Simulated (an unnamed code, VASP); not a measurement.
## SnS2 (Berndtite-2T) in two plane-wave programs

Aim: how closely do two programs agree when they are given the same cell, functional and k mesh? The cell is taken from a series of runs on this material, whose earlier steps may have relaxed, scaled, displaced or heated it; both programs get it as it stands.

Method: plane waves, with VASP 6.6.1 beside it; LDA, in the unnamed code.

## Step 1: Set-up

The structure is trigonal, space group P-3m1 (No. 164). Conventional cell: a = 3.632 Å, b = 3.632 Å, c = 5.699 Å, α = 90.00°, β = 90.00°, γ = 120.00°. Nearest to Sn lie 6 S at 2.56 Å. Nearest to S lie 3 Sn at 2.56 Å. Farther neighbours and most contacts between anions are not listed.

Coordinates:

```xyz
3
Lattice="3.6321 0.0000 0.0000 -1.8160 3.1455 0.0000 0.0000 0.0000 5.6993" Properties=species:S:1:pos:R:3 pbc="T T T"
Sn    0.0000    0.0000    0.0000
S     0.0000    2.0970    1.4673
S     1.8160    1.0485    4.2321
```

## Step 2: VASP: zone-centre phonons, LDA

Second derivatives magnify differences that forces hide, and they need a tight electronic threshold.

Lines of VASP's logs that name or quote its potential files are left out.

INCAR reads:

```
SYSTEM = SnS2
PREC = Accurate
ENCUT = 500
EDIFF = 1E-08
NELM = 120
ISMEAR = 0
SIGMA = 0.01
LREAL = .FALSE.
ALGO = Normal
GGA = PW92
NBANDS = 19
LORBIT = 11
LWAVE = .FALSE.
LCHARG = .FALSE.
ISIF = 2
IBRION = 8
LASPH = .TRUE.
GGA_COMPAT = .FALSE.
EFERMI = MIDGAP
KPAR = 2
```

POSCAR reads:

```
SnS2
1.0
    3.6320769973      0.0000000000      0.0000000000
   -1.8160384986      3.1454709481      0.0000000000
    0.0000000000      0.0000000000      5.6993395949
Sn S
1 2
Direct
    0.0000000000      0.0000000000      0.0000000000
    0.3333333333      0.6666666667      0.2574430026
    0.6666666667      0.3333333333      0.7425569974
```

KPOINTS reads:

```
Automatic mesh
0
Gamma
9 9 4
0 0 0
```

PAW data sets: Sn_d and S (LDA family, release 64).

Command:

```
$ mpirun -np 2 vasp_std
```

Numbers of over 12 decimals in the logs are rounded to 6 here.

The program printed:

```text
[banner, memory and clock lines left out]
running    2 mpi-ranks, on    1 nodes
 distrk:  each k-point on    1 cores,    2 groups
 distr:  one band on    1 cores,    1 groups

 POSCAR found type information on POSCAR SnS
 POSCAR found :  2 types and       3 ions
|                                                                             |
|               ----> ADVICE to this user running VASP <----                  |
|                                                                             |
|     You enforced a specific xc type in the INCAR file but a different       |
|     [... a line on the potential file left out ...]
|     I HOPE YOU KNOW WHAT YOU ARE DOING!                                     |
|                                                                             |

 LDA part: xc-table for (Slater(with rela. corr.)+PW92), standard interpolation
 POSCAR, INCAR and KPOINTS ok, starting setup
 FFT: planning ... GRIDC
 FFT: planning ... GRID_SOFT
 FFT: planning ... GRID
 WAVECAR not read
 entering main loop
       N       E                     dE             d eps       ncg     rms          rms(c)
DAV:   1     0.206465107993E+03    0.20647E+03   -0.12300E+04  1676   0.161E+03
DAV:   2     0.757887652414E+01   -0.19889E+03   -0.19245E+03  1769   0.403E+02
DAV:   3    -0.147804770798E+02   -0.22359E+02   -0.21829E+02  2032   0.119E+02
DAV:   4    -0.155682144426E+02   -0.78774E+00   -0.78620E+00  2036   0.232E+01
DAV:   5    -0.155902807285E+02   -0.22066E-01   -0.22064E-01  2314   0.393E+00    0.888E+00
DAV:   6    -0.151178042159E+02    0.47248E+00   -0.94020E-01  2506   0.108E+01    0.623E+00
DAV:   7    -0.150730957768E+02    0.44708E-01   -0.26258E-01  2016   0.326E+00    0.181E+00
DAV:   8    -0.150683446533E+02    0.47511E-02   -0.25822E-02  2191   0.156E+00    0.614E-01
DAV:   9    -0.150679308549E+02    0.41380E-03   -0.20365E-03  1883   0.346E-01    0.153E-01
DAV:  10    -0.150679258484E+02    0.50066E-05   -0.33595E-04  2143   0.125E-01    0.688E-02
DAV:  11    -0.150679267159E+02   -0.86749E-06   -0.23896E-05  1838   0.315E-02    0.131E-02
DAV:  12    -0.150679263616E+02    0.35430E-06   -0.20577E-06  2114   0.982E-03    0.948E-03
DAV:  13    -0.150679264869E+02   -0.12537E-06   -0.52049E-07  2152   0.709E-03    0.206E-03
DAV:  14    -0.150679264809E+02    0.60186E-08   -0.57621E-08  1855   0.155E-03
   1 F= -.15067926E+02 E0= -.15067926E+02  d E =0.000000E+00
 Linear response reoptimize wavefunctions to high precision
DAV:   1    -0.150679264807E+02    0.19008E-09   -0.50482E-09  1842   0.581E-04
DAV:   2    -0.150679264808E+02   -0.21373E-10   -0.23804E-10  1014   0.123E-04
 Linear response DOF=           4
 Linear response progress:
  Degree of freedom:   1/  4
       N       E                     dE             d eps       ncg     rms          rms(c)
RMM:   1    -0.210029092242E+00   -0.21003E+00    0.10528E+00  4319   0.145E+01
RMM:   2    -0.215577782457E+00   -0.55487E-02   -0.15126E-02  6516   0.992E-01    0.982E-02
RMM:   3    -0.215490985639E+00    0.86797E-04   -0.11510E-03  7033   0.246E-01    0.555E-02
RMM:   4    -0.215204209234E+00    0.28678E-03   -0.89319E-05  7286   0.769E-02    0.174E-02
RMM:   5    -0.215150690581E+00    0.53519E-04   -0.10777E-05  7449   0.244E-02    0.626E-03
RMM:   6    -0.215158228309E+00   -0.75377E-05   -0.11871E-06  7694   0.871E-03    0.210E-03
RMM:   7    -0.215162891421E+00   -0.46631E-05   -0.78963E-07  7689   0.315E-03    0.973E-04
RMM:   8    -0.215165609809E+00   -0.27184E-05   -0.10618E-07  7766   0.135E-03    0.697E-05
RMM:   9    -0.215164795591E+00    0.81422E-06   -0.39981E-08  7759   0.541E-04    0.638E-05
RMM:  10    -0.215164723591E+00    0.72000E-07    0.15568E-08  7916   0.262E-04    0.157E-05
RMM:  11    -0.215164687465E+00    0.36125E-07    0.28605E-08  7988   0.132E-04    0.576E-06
RMM:  12    -0.215164661014E+00    0.26451E-07    0.16331E-08  7972   0.703E-05    0.457E-06
RMM:  13    -0.215164652300E+00    0.87142E-08    0.11823E-08  6953   0.419E-05    0.469E-06
 first order change of Fermi-energy   0.16483E-04
 force on displaced ion       1 direction 1 :  -6.504   0.000   0.000
 Linear response progress:
  Degree of freedom:   2/  4
       N       E                     dE             d eps       ncg     rms          rms(c)
RMM:   1    -0.226418784890E+00   -0.22642E+00    0.11402E+00  2016   0.151E+01
RMM:   2    -0.230573399185E+00   -0.41546E-02   -0.15800E-02  2957   0.964E-01    0.214E-01
RMM:   3    -0.229576197872E+00    0.99720E-03   -0.10616E-03  3150   0.279E-01    0.120E-01
RMM:   4    -0.228887762047E+00    0.68844E-03   -0.29381E-04  3232   0.112E-01    0.401E-02
RMM:   5    -0.228633418785E+00    0.25434E-03   -0.13211E-04  3265   0.535E-02    0.130E-02
RMM:   6    -0.228612985715E+00    0.20433E-04   -0.28739E-05  3384   0.183E-02    0.600E-03
RMM:   7    -0.228654551061E+00   -0.41565E-04   -0.14685E-05  3311   0.810E-03    0.106E-03
RMM:   8    -0.228648296044E+00    0.62550E-05   -0.62515E-06  3243   0.277E-03    0.771E-04
RMM:   9    -0.228653106340E+00   -0.48103E-05   -0.16574E-06  3504   0.913E-04    0.151E-04
RMM:  10    -0.228652149405E+00    0.95693E-06   -0.27891E-06  3461   0.352E-04    0.901E-05
RMM:  11    -0.228652506662E+00   -0.35726E-06   -0.56065E-07  3571   0.154E-04    0.218E-05
RMM:  12    -0.228652447375E+00    0.59287E-07   -0.23257E-07  3541   0.640E-05    0.252E-05
RMM:  13    -0.228652512525E+00   -0.65150E-07   -0.27025E-07  3552   0.314E-05    0.234E-06
RMM:  14    -0.228652530148E+00   -0.17623E-07   -0.32057E-07  3559   0.177E-05    0.304E-06
RMM:  15    -0.228652524409E+00    0.57389E-08   -0.19871E-07  3284   0.126E-05    0.140E-06
RMM:  16    -0.228652528473E+00   -0.40636E-08   -0.19985E-07  2750   0.100E-05    0.441E-07
RMM:  17    -0.228652530746E+00   -0.22733E-08   -0.22574E-07  2009   0.908E-06    0.289E-07
RMM:  18    -0.228652530962E+00   -0.21586E-09   -0.23420E-07  1835   0.876E-06    0.452E-08
 first order change of Fermi-energy   0.81036E-04
 force on displaced ion       1 direction 3 :   0.000   0.000 -17.436
 Linear response progress:
  Degree of freedom:   3/  4
       N       E                     dE             d eps       ncg     rms          rms(c)
RMM:   1    -0.101458649053E+00   -0.10146E+00    0.16102E-02 14242   0.190E+00
RMM:   2    -0.100900515404E+00    0.55813E-03   -0.22468E-03 10838   0.368E-01    0.126E-01
RMM:   3    -0.101301580536E+00   -0.40107E-03   -0.43394E-04 11990   0.118E-01    0.552E-02
RMM:   4    -0.101651236850E+00   -0.34966E-03   -0.88070E-05 11973   0.582E-02    0.129E-02
RMM:   5    -0.101670992462E+00   -0.19756E-04   -0.67616E-06 12433   0.165E-02    0.666E-03
RMM:   6    -0.101655222438E+00    0.15770E-04   -0.50326E-07 12497   0.440E-03    0.328E-03
RMM:   7    -0.101662367942E+00   -0.71455E-05   -0.34017E-07 12635   0.163E-03    0.661E-04
RMM:   8    -0.101661662055E+00    0.70589E-06    0.19411E-06 13447   0.540E-04    0.214E-04
RMM:   9    -0.101660997041E+00    0.66501E-06    0.55338E-07 12749   0.170E-04    0.721E-05
RMM:  10    -0.101661184367E+00   -0.18733E-06    0.11713E-07 13093   0.733E-05    0.511E-06
RMM:  11    -0.101661208829E+00   -0.24462E-07    0.16581E-07 13474   0.323E-05    0.439E-06
RMM:  12    -0.101661188138E+00    0.20690E-07    0.38122E-08 12429   0.181E-05    0.103E-06
RMM:  13    -0.101661186562E+00    0.15761E-08   -0.27335E-08 10162   0.147E-05    0.410E-07
 first order change of Fermi-energy  -0.36931E-04
 force on displaced ion       2 direction 1 :  -4.266  -0.001  -0.000
 Linear response progress:
  Degree of freedom:   4/  4
       N       E                     dE             d eps       ncg     rms          rms(c)
RMM:   1    -0.123960755371E+00   -0.12396E+00    0.66288E-03  3695   0.202E+00
RMM:   2    -0.120894267661E+00    0.30665E-02   -0.29460E-03  2983   0.332E-01    0.177E-01
RMM:   3    -0.120819028462E+00    0.75239E-04   -0.39295E-04  3159   0.108E-01    0.744E-02
RMM:   4    -0.120877296777E+00   -0.58268E-04   -0.63456E-05  3215   0.511E-02    0.316E-02
RMM:   5    -0.120929521766E+00   -0.52225E-04   -0.16493E-05  3189   0.257E-02    0.927E-03
RMM:   6    -0.120925692758E+00    0.38290E-05   -0.99067E-07  3216   0.743E-03    0.237E-03
RMM:   7    -0.120927727793E+00   -0.20350E-05   -0.90252E-07  3191   0.201E-03    0.969E-04
RMM:   8    -0.120930663800E+00   -0.29360E-05   -0.16034E-07  3243   0.774E-04    0.180E-04
RMM:   9    -0.120930346117E+00    0.31768E-06    0.79561E-07  3202   0.288E-04    0.944E-05
RMM:  10    -0.120930207169E+00    0.13895E-06   -0.17097E-08  3471   0.109E-04    0.129E-05
RMM:  11    -0.120930222202E+00   -0.15033E-07   -0.27236E-07  3368   0.399E-05    0.722E-06
RMM:  12    -0.120930214385E+00    0.78168E-08   -0.59600E-08  3504   0.224E-05    0.205E-06
 first order change of Fermi-energy  -0.46441E+00
 force on displaced ion       2 direction 3 :   0.000  -0.000  -9.932
 Linear response finished
```

OUTCAR, selected parts (step 2):

```text
ion  position               nearest neighbor table
   1  0.000  0.000  0.000-   2 2.56   3 2.56   2 2.56   3 2.56   3 2.56   2 2.56
   2  0.333  0.667  0.257-   1 2.56   1 2.56   1 2.56
   3  0.667  0.333  0.743-   1 2.56   1 2.56   1 2.56

  LATTYP: Found a hexagonal cell.
 ALAT       =     3.6320769973
 C/A-ratio  =     1.5691681644

 Subroutine GETGRP returns: Found 12 space group operations
 (whereof 12 operations were pure point group operations)

The static configuration has the point symmetry D_3d.

 Found     43 irreducible k-points:

   k-points           NKPTS =     43   k-points in BZ     NKDIM =     43   number of bands    NBANDS=     19

   dimension x,y,z NGX =    28 NGY =   28 NGZ =   42
   dimension x,y,z NGXF=    56 NGYF=   56 NGZF=   84

   ENCUT  =  500.0 eV  36.75 Ry    6.06 a.u.   6.62  6.62 10.39*2*pi/ulx,y,z

   NELECT =      26.0000    total number of electrons

 k-points in reciprocal lattice and weights: Automatic mesh
   0.00000000  0.00000000  0.00000000       0.003
   0.11111111 -0.00000000  0.00000000       0.019
   0.22222222 -0.00000000  0.00000000       0.019
   0.33333333 -0.00000000  0.00000000       0.019
   0.44444444 -0.00000000  0.00000000       0.019
   0.11111111  0.11111111  0.00000000       0.019
   0.22222222  0.11111111  0.00000000       0.037
   0.33333333  0.11111111  0.00000000       0.037
   0.44444444  0.11111111  0.00000000       0.019
[...]
0.33333333  0.22222222  0.50000000       0.037
   0.33333333  0.33333333  0.50000000       0.006

 average (electrostatic) potential at core
       1-101.1455       2 -85.9159       3 -85.9159

  Total       -0.0478468     -0.0478468     -0.0495767     -0.0000000      0.0000000     -0.0000000
  in kB       -1.1773301     -1.1773301     -1.2198954     -0.0000000      0.0000000     -0.0000000
  external PRESSURE =      -1.1915185 kB  Pullay stress =       0.0000000 kB

  energy-cutoff  :      500.00
  volume of cell :       65.11
      direct lattice vectors                 reciprocal lattice vectors
     3.632076997  0.000000000  0.000000000     0.275324560  0.158958709  0.000000000
    -1.816038499  3.145470948  0.000000000     0.000000000  0.317917417  0.000000000
     0.000000000  0.000000000  5.699339595     0.000000000  0.000000000  0.175458925

 POSITION                                       TOTAL-FORCE (eV/Angst)
 -----------------------------------------------------------------------------------
      0.00000      0.00000      0.00000        -0.000000      0.000000     -0.000000
     -0.00000      2.09698      1.46726        -0.000000      0.000000     -0.012395
      1.81604      1.04849      4.23208         0.000000     -0.000000      0.012395
 -----------------------------------------------------------------------------------
    total drift:                               -0.000000      0.000000      0.000000

 Eigenvectors and eigenvalues of the dynamical matrix
 ----------------------------------------------------

   1 f  =   10.110368 THz    63.525315 2PiTHz  337.245570 cm-1    41.813103 meV
             X         Y         Z           dx          dy          dz
      0.000000  0.000000  0.000000     0.000000    0.000000   -0.592594
     -0.000000  2.096981  1.467255     0.000000    0.000000    0.569575
      1.816038  1.048490  4.232084    -0.000000   -0.000000    0.569575

   2 f  =    9.223324 THz    57.951852 2PiTHz  307.656961 cm-1    38.144584 meV
             X         Y         Z           dx          dy          dz
      0.000000  0.000000  0.000000     0.000000    0.000000    0.000000
     -0.000000  2.096981  1.467255     0.000000    0.000000    0.707107
      1.816038  1.048490  4.232084    -0.000000   -0.000000   -0.707107

   3 f  =    6.357352 THz    39.944423 2PiTHz  212.058450 cm-1    26.291885 meV
             X         Y         Z           dx          dy          dz
      0.000000  0.000000  0.000000     0.000000    0.000000    0.000000
     -0.000000  2.096981  1.467255     0.667613    0.233009   -0.000000
      1.816038  1.048490  4.232084    -0.667613   -0.233009    0.000000

   4 f  =    6.357352 THz    39.944423 2PiTHz  212.058450 cm-1    26.291885 meV
             X         Y         Z           dx          dy          dz
      0.000000  0.000000  0.000000    -0.000000    0.000000   -0.000000
     -0.000000  2.096981  1.467255    -0.233009    0.667613   -0.000000
      1.816038  1.048490  4.232084     0.233009   -0.667613   -0.000000

   5 f  =    6.164451 THz    38.732386 2PiTHz  205.623940 cm-1    25.494108 meV
             X         Y         Z           dx          dy          dz
      0.000000  0.000000  0.000000     0.560459    0.195612    0.000000
     -0.000000  2.096981  1.467255    -0.537260   -0.187516   -0.000000
      1.816038  1.048490  4.232084    -0.537260   -0.187516    0.000000

   6 f  =    6.164451 THz    38.732386 2PiTHz  205.623940 cm-1    25.494108 meV
             X         Y         Z           dx          dy          dz
      0.000000  0.000000  0.000000    -0.195612    0.560459   -0.000000
     -0.000000  2.096981  1.467255     0.187516   -0.537260   -0.000000
      1.816038  1.048490  4.232084     0.187516   -0.537260   -0.000000

   7 f/i=    0.004417 THz     0.027752 2PiTHz    0.147331 cm-1     0.018267 meV
             X         Y         Z           dx          dy          dz
      0.000000  0.000000  0.000000    -0.000000    0.000000    0.805501
     -0.000000  2.096981  1.467255    -0.000000    0.000000    0.419027
      1.816038  1.048490  4.232084    -0.000000    0.000000    0.419027

   8 f/i=    0.010507 THz     0.066014 2PiTHz    0.350460 cm-1     0.043451 meV
             X         Y         Z           dx          dy          dz
      0.000000  0.000000  0.000000    -0.792200   -0.141565   -0.000000
     -0.000000  2.096981  1.467255    -0.413203   -0.073839   -0.000000
      1.816038  1.048490  4.232084    -0.413203   -0.073839   -0.000000

   9 f/i=    0.010507 THz     0.066014 2PiTHz    0.350460 cm-1     0.043451 meV
             X         Y         Z           dx          dy          dz
      0.000000  0.000000  0.000000    -0.141565    0.792200   -0.000000
     -0.000000  2.096981  1.467255    -0.073839    0.413203   -0.000000
      1.816038  1.048490  4.232084    -0.073839    0.413203   -0.000000

 ELASTIC MODULI CONTR FROM IONIC RELAXATION (kBar)
 Direction    XX          YY          ZZ          XY          YZ          ZX
 --------------------------------------------------------------------------------
 XX        -194.0742   -184.1819   -435.0639     -0.0000     35.7845      0.0000
 YY        -184.1819   -194.0742   -435.0639     -0.0000    -35.7845     -0.0000
 ZZ        -435.0639   -435.0639  -1000.8064     -0.0000      0.0000      0.0000
 XY          -0.0000     -0.0000     -0.0000     -4.9462     -0.0000     44.7617
 YZ          35.7845    -35.7845      0.0000     -0.0000   -258.8944     -0.0000
 ZX           0.0000     -0.0000      0.0000     44.7617     -0.0000   -405.0836
 --------------------------------------------------------------------------------
```

(Continued in part 2 of 2.)

[Lines on the potential files, build, host, timing and source positions are cut from VASP's logs without a mark.]

[Logs are printed without paths, hosts, clocks, repeated set-up lines and the standing remarks that a program may print on its own settings, such as how far it seeks lower states.]

[Hosts, paths, dates, database ids (printed as entryN), source tags and the programs' standing remarks are cut or masked in the printed files.]

[VASP runs that did not converge can be left out without a line of their own.]
